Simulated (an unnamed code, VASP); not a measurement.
## Cross-check of BiTeI between VASP and the unnamed code

One calculation is typed for both programs; each brings its own data sets and cutoff. How far apart do they land?

Method: plane waves, with VASP 6.6.1 beside it; single point at PBEsol, in the unnamed code.

## 1. The structure

It takes space group P3m1 (No. 156, trigonal). Conventional cell: a = 4.396 Å, b = 4.396 Å, c = 7.223 Å, α = 90.00°, β = 90.00°, γ = 120.00°. Nearest to Bi lie 3 Te at 3.05 Å and 3 I at 3.29 Å. I has 3 Bi at 3.29 Å nearest. Nearest to Te lie 3 Bi at 3.05 Å. Farther neighbours and most contacts between anions are not listed.

Structure file:

```xyz
3
Lattice="4.3957 0.0000 0.0000 -2.1978 3.8068 0.0000 0.0000 0.0000 7.2227" Properties=species:S:1:pos:R:3 pbc="T T T"
Bi    0.0000    0.0000    6.6545
I     0.0000    2.5379    1.5246
Te    2.1978    1.2689    4.9611
```

## 2. VASP: single point, PBEsol

A single point gives forces, pressure and levels at one fixed geometry, so differences don't come from the geometry; what else differs is listed under the comparison.

Lines of VASP's logs that name or quote its potential files are left out.

Contents of INCAR:

```
SYSTEM = BiTeI
PREC = Accurate
ENCUT = 400
EDIFF = 1E-05
NELM = 100
ISMEAR = 0
SIGMA = 0.05
LREAL = .FALSE.
ALGO = Normal
GGA = PS
NBANDS = 20
LORBIT = 11
LWAVE = .FALSE.
LCHARG = .FALSE.
KPAR = 2
```

Contents of POSCAR:

```
BiTeI
1.0
    4.3956872641      0.0000000000      0.0000000000
   -2.1978436321      3.8067768378      0.0000000000
    0.0000000000      0.0000000000      7.2227183500
Bi I Te
1 1 1
Direct
    0.0000000000      0.0000000000      0.9213350900
    0.3333333333      0.6666666667      0.2110858600
    0.6666666667      0.3333333333      0.6868790400
```

Contents of KPOINTS:

```
Automatic mesh
0
Gamma
6 6 4
0 0 0
```

The projector-augmented-wave data sets are Bi_d, I and Te (PBE family, release 64).

Launch:

```bash
$ mpirun -np 2 vasp_std
```

Numbers of over 12 decimals in the logs are rounded to 6 here.

Log:

```text
[banner, memory and clock lines left out]
running    2 mpi-ranks, on    1 nodes
 distrk:  each k-point on    1 cores,    2 groups
 distr:  one band on    1 cores,    1 groups

 POSCAR found type information on POSCAR BiI Te
 POSCAR found :  3 types and       3 ions
|                                                                             |
|               ----> ADVICE to this user running VASP <----                  |
|                                                                             |
|     You enforced a specific xc type in the INCAR file but a different       |
|     [... a line on the potential file left out ...]
|     I HOPE YOU KNOW WHAT YOU ARE DOING!                                     |
|                                                                             |

 LDA part: xc-table for (Slater+PW92), standard interpolation
 POSCAR, INCAR and KPOINTS ok, starting setup
 FFT: planning ... GRIDC
 FFT: planning ... GRID_SOFT
 FFT: planning ... GRID
 WAVECAR not read
 entering main loop
       N       E                     dE             d eps       ncg     rms          rms(c)
DAV:   1     0.192977922834E+03    0.19298E+03   -0.10226E+04   968   0.110E+03
DAV:   2     0.644665144993E+01   -0.18653E+03   -0.18123E+03  1068   0.277E+02
DAV:   3    -0.102984072754E+02   -0.16745E+02   -0.16599E+02  1212   0.941E+01
DAV:   4    -0.107895923520E+02   -0.49119E+00   -0.49084E+00  1264   0.183E+01
DAV:   5    -0.107987761760E+02   -0.91838E-02   -0.91836E-02  1316   0.221E+00    0.476E+00
DAV:   6    -0.105872156050E+02    0.21156E+00   -0.73168E-01  1252   0.481E+00    0.343E+00
DAV:   7    -0.105818206376E+02    0.53950E-02   -0.13375E-01  1144   0.168E+00    0.127E+00
DAV:   8    -0.105820656057E+02   -0.24497E-03   -0.12360E-02  1084   0.749E-01    0.408E-01
DAV:   9    -0.105820868767E+02   -0.21271E-04   -0.12333E-03  1128   0.244E-01    0.136E-01
DAV:  10    -0.105821215239E+02   -0.34647E-04   -0.15689E-04  1124   0.737E-02    0.298E-02
DAV:  11    -0.105821317205E+02   -0.10197E-04   -0.20322E-05   904   0.277E-02    0.139E-02
DAV:  12    -0.105821325784E+02   -0.85792E-06   -0.29426E-06   644   0.136E-02
   1 F= -.10582133E+02 E0= -.10582133E+02  d E =-.704861E-11
```

Parts of OUTCAR (step 2):

```text
ion  position               nearest neighbor table
   1  0.000  0.000  0.921-   3 3.05   3 3.05   3 3.05   2 3.29   2 3.29   2 3.29
   2  0.333  0.667  0.211-   1 3.29   1 3.29   1 3.29
   3  0.667  0.333  0.687-   1 3.05   1 3.05   1 3.05

  LATTYP: Found a hexagonal cell.
 ALAT       =     4.3956872641
 C/A-ratio  =     1.6431374472

 Subroutine GETGRP returns: Found  6 space group operations
 (whereof  6 operations were pure point group operations)

The static configuration has the point symmetry C_3v.

 Found     24 irreducible k-points:

   k-points           NKPTS =     24   k-points in BZ     NKDIM =     24   number of bands    NBANDS=     20

   dimension x,y,z NGX =    30 NGY =   30 NGZ =   48
   dimension x,y,z NGXF=    60 NGYF=   60 NGZF=   96

   ENCUT  =  400.0 eV  29.40 Ry    5.42 a.u.   7.17  7.17 11.78*2*pi/ulx,y,z

   NELECT =      28.0000    total number of electrons

 k-points in reciprocal lattice and weights: Automatic mesh
   0.00000000  0.00000000  0.00000000       0.007
   0.16666667  0.00000000  0.00000000       0.042
   0.33333333  0.00000000  0.00000000       0.042
   0.50000000  0.00000000  0.00000000       0.021
   0.16666667  0.16666667  0.00000000       0.042
   0.33333333  0.16666667  0.00000000       0.083
   0.33333333  0.33333333  0.00000000       0.014
   0.00000000  0.00000000  0.25000000       0.014
   0.16666667  0.00000000  0.25000000       0.042
[...]
0.33333333  0.16666667  0.50000000       0.083
   0.33333333  0.33333333  0.50000000       0.014

 average (electrostatic) potential at core
       1-107.0177       2 -91.5471       3 -89.9377

 E-fermi :   3.6427

 k-point     1 :       0.0000    0.0000    0.0000
  band No.  band energies     occupation
    ...
     10       2.2920      2.00000
     11       2.2920      2.00000
     12       2.7931      2.00000
     13       2.8027      2.00000
     14       2.8027      2.00000
     15       5.0043      0.00000
     16       5.6107      0.00000
     17       5.6107      0.00000
     18       9.2533      0.00000
     19       9.7935      0.00000
    ...

 k-point     2 :       0.1667    0.0000    0.0000
  band No.  band energies     occupation
    ...
     10       1.5881      2.00000
     11       1.8056      2.00000
     12       2.7232      2.00000
     13       2.8866      2.00000
     14       3.2917      2.00000
     15       5.1674      0.00000
     16       5.8878      0.00000
     17       5.8916      0.00000
     18       9.1210      0.00000
     19       9.9424      0.00000
    ...

 k-point     3 :       0.3333    0.0000    0.0000
  band No.  band energies     occupation
    ...
     10       0.7346      2.00000
     11       1.2216      2.00000
     12       2.1656      2.00000
     13       2.7818      2.00000
     14       3.0041      2.00000
     15       5.2897      0.00000
     16       6.1958      0.00000
     17       6.8217      0.00000
     18       8.2635      0.00000
     19      10.6079      0.00000
    ...

  Total       -0.9092194     -0.9092194     -0.8966379      0.0000000     -0.0000000      0.0000000
  in kB      -12.0529789    -12.0529789    -11.8861938      0.0000000     -0.0000000      0.0000000
  external PRESSURE =     -11.9973839 kB  Pullay stress =       0.0000000 kB

  energy-cutoff  :      400.00
  volume of cell :      120.86
      direct lattice vectors                 reciprocal lattice vectors
     4.395687264  0.000000000  0.000000000     0.227495711  0.131344710  0.000000000
    -2.197843632  3.806776838  0.000000000     0.000000000  0.262689420  0.000000000
     0.000000000  0.000000000  7.222718350     0.000000000  0.000000000  0.138452028

 POSITION                                       TOTAL-FORCE (eV/Angst)
 -----------------------------------------------------------------------------------
      0.00000      0.00000      6.65454         0.000000     -0.000000      0.059468
     -0.00000      2.53785      1.52461        -0.000000      0.000000     -0.125250
      2.19784      1.26893      4.96113         0.000000      0.000000      0.065782
 -----------------------------------------------------------------------------------
    total drift:                               -0.000000     -0.000000     -0.001953

  FREE ENERGIE OF THE ION-ELECTRON SYSTEM (eV)
  ---------------------------------------------------
  free  energy   TOTEN  =       -10.5821325784 eV

  energy  without entropy=      -10.5821325784  energy(sigma->0) =      -10.58213258

 total charge
# of ion       s       p       d       tot
------------------------------------------
    1        1.607   1.080   9.947  12.634
    2        1.517   2.729   0.012   4.259
    3        1.398   1.923   0.019   3.340
--------------------------------------------------
tot          4.523   5.732   9.979  20.233

[... 3 further parts left out ...]
```

The run ends at a pressure of -1.20 GPa, with forces up to 0.13 eV/Å.

## 3. The unnamed code: single point, PBEsol

The unnamed code runs on its default PAW (the set named soft_2) files.

The same cell, functional, mesh and smearing now go to the unnamed code, which takes its cutoff from its data sets.

Contents of input.yaml:

```yaml
crystal:
  lattice:
    - [4.3956872641, 0.0, 0.0]
    - [-2.1978436321, 3.8067768378, 0.0]
    - [0.0, 0.0, 7.22271835]
  atoms:
    - { symbol: Bi, position: [0.0, 0.0, 0.92133509] }
    - { symbol: I, position: [0.3333333333, 0.6666666667, 0.21108586] }
    - { symbol: Te, position: [0.6666666667, 0.3333333333, 0.68687904] }
hamiltonian:
  xc: pbesol
  pseudopotentials: { kind: paw }
kpoints:
  mp_grid: { grid: [6, 6, 4] }
scf:
  occupations: { method: gaussian, width: 0.05 }
  n_extra_bands: 4
output:
  forces: true
  stress: true
  eigenvalues: true
```

Launch:

```bash
$ dft run input.yaml --threads 2 --pin off --max-ram 4608MiB --backend cpu --events-out ev --progress --plain --runs-dir out
```

Log:

```text
scf.n_extra_bands = 4 over 24 filled bands (N_el = 48.0): the run solves 28 bands
Engine: dft, aarch64-unknown-linux-gnu
Pseudopotentials: kind: paw
Pseudopotential: Bi, paw, valence charge 15, recommended cutoff 420 eV (normal), Bi.paw
Pseudopotential: I, paw, valence charge 17, recommended cutoff 420 eV (normal), I.paw
Pseudopotential: Te, paw, valence charge 16, recommended cutoff 420 eV (normal), Te.paw
Functional definition: PBEsol
  exchange = pbesol_x
  correlation = pbesol_c
Crystal: 3 atoms, lattice volume = 120.861 Å³
Basis set: ecut = 420 eV, 2347 PW (Γ), exchange–correlation on 60×60×100 points (8 copies of the dense FFT grid, shifted against one another)
Bands: 28, of which v1, the nominal top of the filled ones, is band 24 counted from 1 (23 counted from 0)
Symmetry: 6 space group operations
Space group: P3m1 (ITA 156), of the structure as read, at distance tolerance 4.9e-5 Å
k-points: 24 of 144 (time reversal used)
Non-local potential: Bi, projectors of the file, l = 0: 2, l = 1: 2, l = 2: 2, l = 3: 2
Non-local potential: I, projectors of the file, l = 0: 2, l = 1: 2, l = 2: 2, l = 3: 2
Non-local potential: Te, projectors of the file, l = 0: 2, l = 1: 2, l = 2: 2, l = 3: 2
PAW form: soft (Blöchl's): semilocal exchange-correlation on the pseudo side does not see the compensation charge
PAW frozen core: Bi, regenerated for the run's functional, and the local potential with it (the file was generated under x = pbe(κ = 0.804, μ = 0.219515), c = pbe(β = 0.066725))
PAW frozen core: I, regenerated for the run's functional, and the local potential with it (the file was generated under x = pbe(κ = 0.804, μ = 0.219515), c = pbe(β = 0.066725))
PAW frozen core: Te, regenerated for the run's functional, and the local potential with it (the file was generated under x = pbe(κ = 0.804, μ = 0.219515), c = pbe(β = 0.066725))
PAW one-centre angular grid: Bi, 590 points (default); XC on 64 Gauss nodes
PAW one-centre angular grid: I, 590 points (default); XC on 64 Gauss nodes
PAW one-centre angular grid: Te, 590 points (default); XC on 64 Gauss nodes
Initial density: superposition of atomic densities (neutral atoms: chi_scale 0, normalization atom), corrected by the library's trained network
Initial wavefunctions: pseudopotential atomic-orbital guess
Functional: x = pbesol(κ = 0.804, μ = 0.123457), c = pbesol(β = 0.046)
SCF iter   1: F=—  HF=-26576.814692 eV  |F-HF|=—  |Δ(HF+E_count)|=         —  Δρ=1.99e-3  dr2=1.04e-2  ethr=1.77e-3  ⟨swp⟩=7.5  Hψ=3222  notcnv=0
preconditioner: auto → Resta (q_TF=auto, 2.339 Å⁻¹)  ε∞=4.1  [insulator: Δε(μ)=1.236 eV  Ē_g=8.167 eV  σ=0.050 eV  W_gap=1.00  n_scr=22 (ndim 8)  ℏωp=14.3 eV  f_vac=0.096  D(μ)=0.00/eV (n_scr^D=0)  ε∞_Penn≈4.1]
SCF iter   2: F=—  HF=-26576.810346 eV  |F-HF|=—  |Δ(HF+E_count)|=   4.35e-3  Δρ=1.05e-3  dr2=1.32e-3  ethr=2.16e-5  ⟨swp⟩=2.0  Hψ=1375  notcnv=0
SCF iter   3: F=—  HF=-26576.810481 eV  |F-HF|=—  |Δ(HF+E_count)|=   1.35e-4  Δρ=3.58e-4  dr2=1.59e-4  ethr=2.76e-6  ⟨swp⟩=2.9  Hψ=1232  notcnv=0
SCF iter   4: F=—  HF=-26576.810573 eV  |F-HF|=—  |Δ(HF+E_count)|=   9.25e-5  Δρ=1.36e-4  dr2=3.00e-5  ethr=3.30e-7  ⟨swp⟩=2.0  Hψ=798  notcnv=0
SCF iter   5: F=—  HF=-26576.810607 eV  |F-HF|=—  |Δ(HF+E_count)|=   3.38e-5  Δρ=2.90e-5  dr2=1.99e-6  ethr=6.24e-8  ⟨swp⟩=2.0  Hψ=857  notcnv=0
SCF iter   6: F=—  HF=-26576.810609 eV  |F-HF|=—  |Δ(HF+E_count)|=   1.64e-6  Δρ=1.18e-5  dr2=2.68e-7  ethr=4.14e-9  ⟨swp⟩=2.0  Hψ=1112  notcnv=0
SCF iter   7: F=-26576.810609 eV  HF=-26576.810609 eV  |F-HF|=5.74e-8  |Δ(HF+E_count)|=   4.77e-7  Δρ=3.21e-6  dr2=2.72e-8  ethr=2.08e-10  ⟨swp⟩=7.8  Hψ=3285  notcnv=0
SCF 1 converged in 7 iterations: F = -26576.810609 eV  dr2 = 2.72e-8
  greatest PAW one-centre occupation: 0.999 electrons in one spin orbital (limit 2), on the I atom at site 1 (counted from 0), in its partial waves of l = 2
SCF converged after 7 iterations
Free energy (F): -26576.810609 eV
Harris-Foulkes:  -26576.810609 eV  (|F-HF|=5.74e-8)
Internal energy: -26576.810609 eV  (E = F + TS)
E sigma→0 (E₀):  -26576.810609 eV
Fermi energy:    6.650215 eV
--- Per-component energies (eV) ---
  E_band       = -821.319887
  E_kinetic    = 669.932413
  E_local      = -5343.688985  (includes V_loc(G=0)·N_el)
  E_nonlocal   = 166.313386
  E_hartree    = 2572.602556
  E_xc         = -400.248281
  E_vxc        = -375.750696  (∫ρ·V_xc dr)
  E_paw        = -19829.781298  (= ΣΔE_a)
  E_vpaw       = -1083.336428  (= ΣTr[D̂ρ^β])
  E_aug_tail   = -0.000620  (compensation charges beyond the density's cutoff)
  E_ewald      = -4412.816489
  E_core_change = 0.876709  (= ΣΔE_core)
  E_smearing   = -0.000000  (= −TS)
  E_closure    = -0.000000  (closes the sum)
  Σ components = -26576.810609   (vs F -26576.810609, Δ=0.00e0)
--- Forces (eV/Å), atoms counted from 1 ---
  atom   1  Bi     0.00000000    -0.00000000     0.04580519
  atom   2  I     -0.00000000    -0.00000000    -0.12903391
  atom   3  Te     0.00000000     0.00000000     0.08317451
  max |Σ_I F_I| component: 5.42e-5 eV/Å
--- Stress (GPa, compression-positive) ---
       -1.208856       0.000000       0.000000
        0.000000      -1.208856      -0.000000
        0.000000      -0.000000      -1.202313
  P = ⅓ Tr σ = -1.2067 GPa (-12.067 kbar)
--- Band table (eV; the first three rows and the last of 24) ---
  k-point 0: bands = [... 20 lower, 4.8880, 5.3792, 5.3977, 5.3977, 7.6119, 8.2076, 8.2076, 11.8525]
  k-point 1: bands = [... 20 lower, 4.8551, 5.4625, 5.4625, 5.7054, 7.4541, 8.1249, 8.1249, 12.0409]
  k-point 2: bands = [... 20 lower, 4.8275, 5.5237, 5.5237, 5.9771, 7.2787, 8.0426, 8.0426, 11.8434]
  k-point 23: bands = [... 20 lower, 2.7673, 5.0639, 5.2653, 5.6163, 8.2656, 8.7439, 9.1952, 12.7457]
```

Run time: 4.6 s. Hardware: 2 threads of Arm Neoverse V2, shared host; peak memory 0.38 GiB; 8.5 s of CPU time.

The column dr2 measures how far the density is from self-consistency, as an energy; F and HF (Harris–Foulkes) agree once it is small.

The run ends at a pressure of -1.21 GPa, with forces up to 0.13 eV/Å.

## 4. Comparison

Known differences besides the potentials themselves: the data sets hold 48 valence electrons in the unnamed code (default PAW (the set named soft_2) files) and 28 in VASP; the cutoff is 420 eV in the unnamed code and 400 eV in VASP; the unnamed code makes its cores anew for this functional, VASP keeps those of its PBE data sets; VASP leaves aspherical gradient terms in its spheres out (LASPH is not set), the unnamed code keeps them. Total energies have different zeros and are not compared.

Both answers:

```
              quantity  unnamed  VASP  difference
        pressure (GPa)   -1.21  -1.20       -0.01
gap on the k mesh (eV)   1.261  1.254      +0.006
```

Forces (eV/Å; atoms numbered as in POSCAR):

```
atom       unnamed x, y, z          VASP x, y, z
 Bi1   0.000, 0.000, 0.046   0.000, 0.000, 0.059
  I2  0.000, 0.000, -0.129  0.000, 0.000, -0.125
 Te3   0.000, 0.000, 0.083   0.000, 0.000, 0.066
```

The forces differ by 7.5 meV/Å r.m.s., which is 14.6 % of the r.m.s. force of 0.05 eV/Å (both taken over all components). A gap on the mesh is an upper bound, since the band edges may lie between its points; neither run holds spin-orbit coupling, which can move the band edges of a compound of Bi. The unnamed code's pressure holds a Pulay correction of 0.02 GPa; VASP's holds none.

## 5. Summary of results

```
r.m.s. force difference (single point, PBEsol) : 7.5 meV/Å
```

The r.m.s. force difference is 7.5 meV/Å (single point, PBEsol), within the 12 meV/Å picked in this series as the mark of a large difference. Such differences can come from data sets, numerical settings and the points named under the comparisons, not from the functional's error against experiment.

[Lines on the potential files, build, host, timing and source positions are cut from VASP's logs without a mark.]

[Logs are printed without paths, hosts, clocks, repeated set-up lines and the standing remarks that a program may print on its own settings, such as how far it seeks lower states.]

[Hosts, paths, dates, database ids (printed as entryN), source tags and the programs' standing remarks are cut or masked in the printed files.]
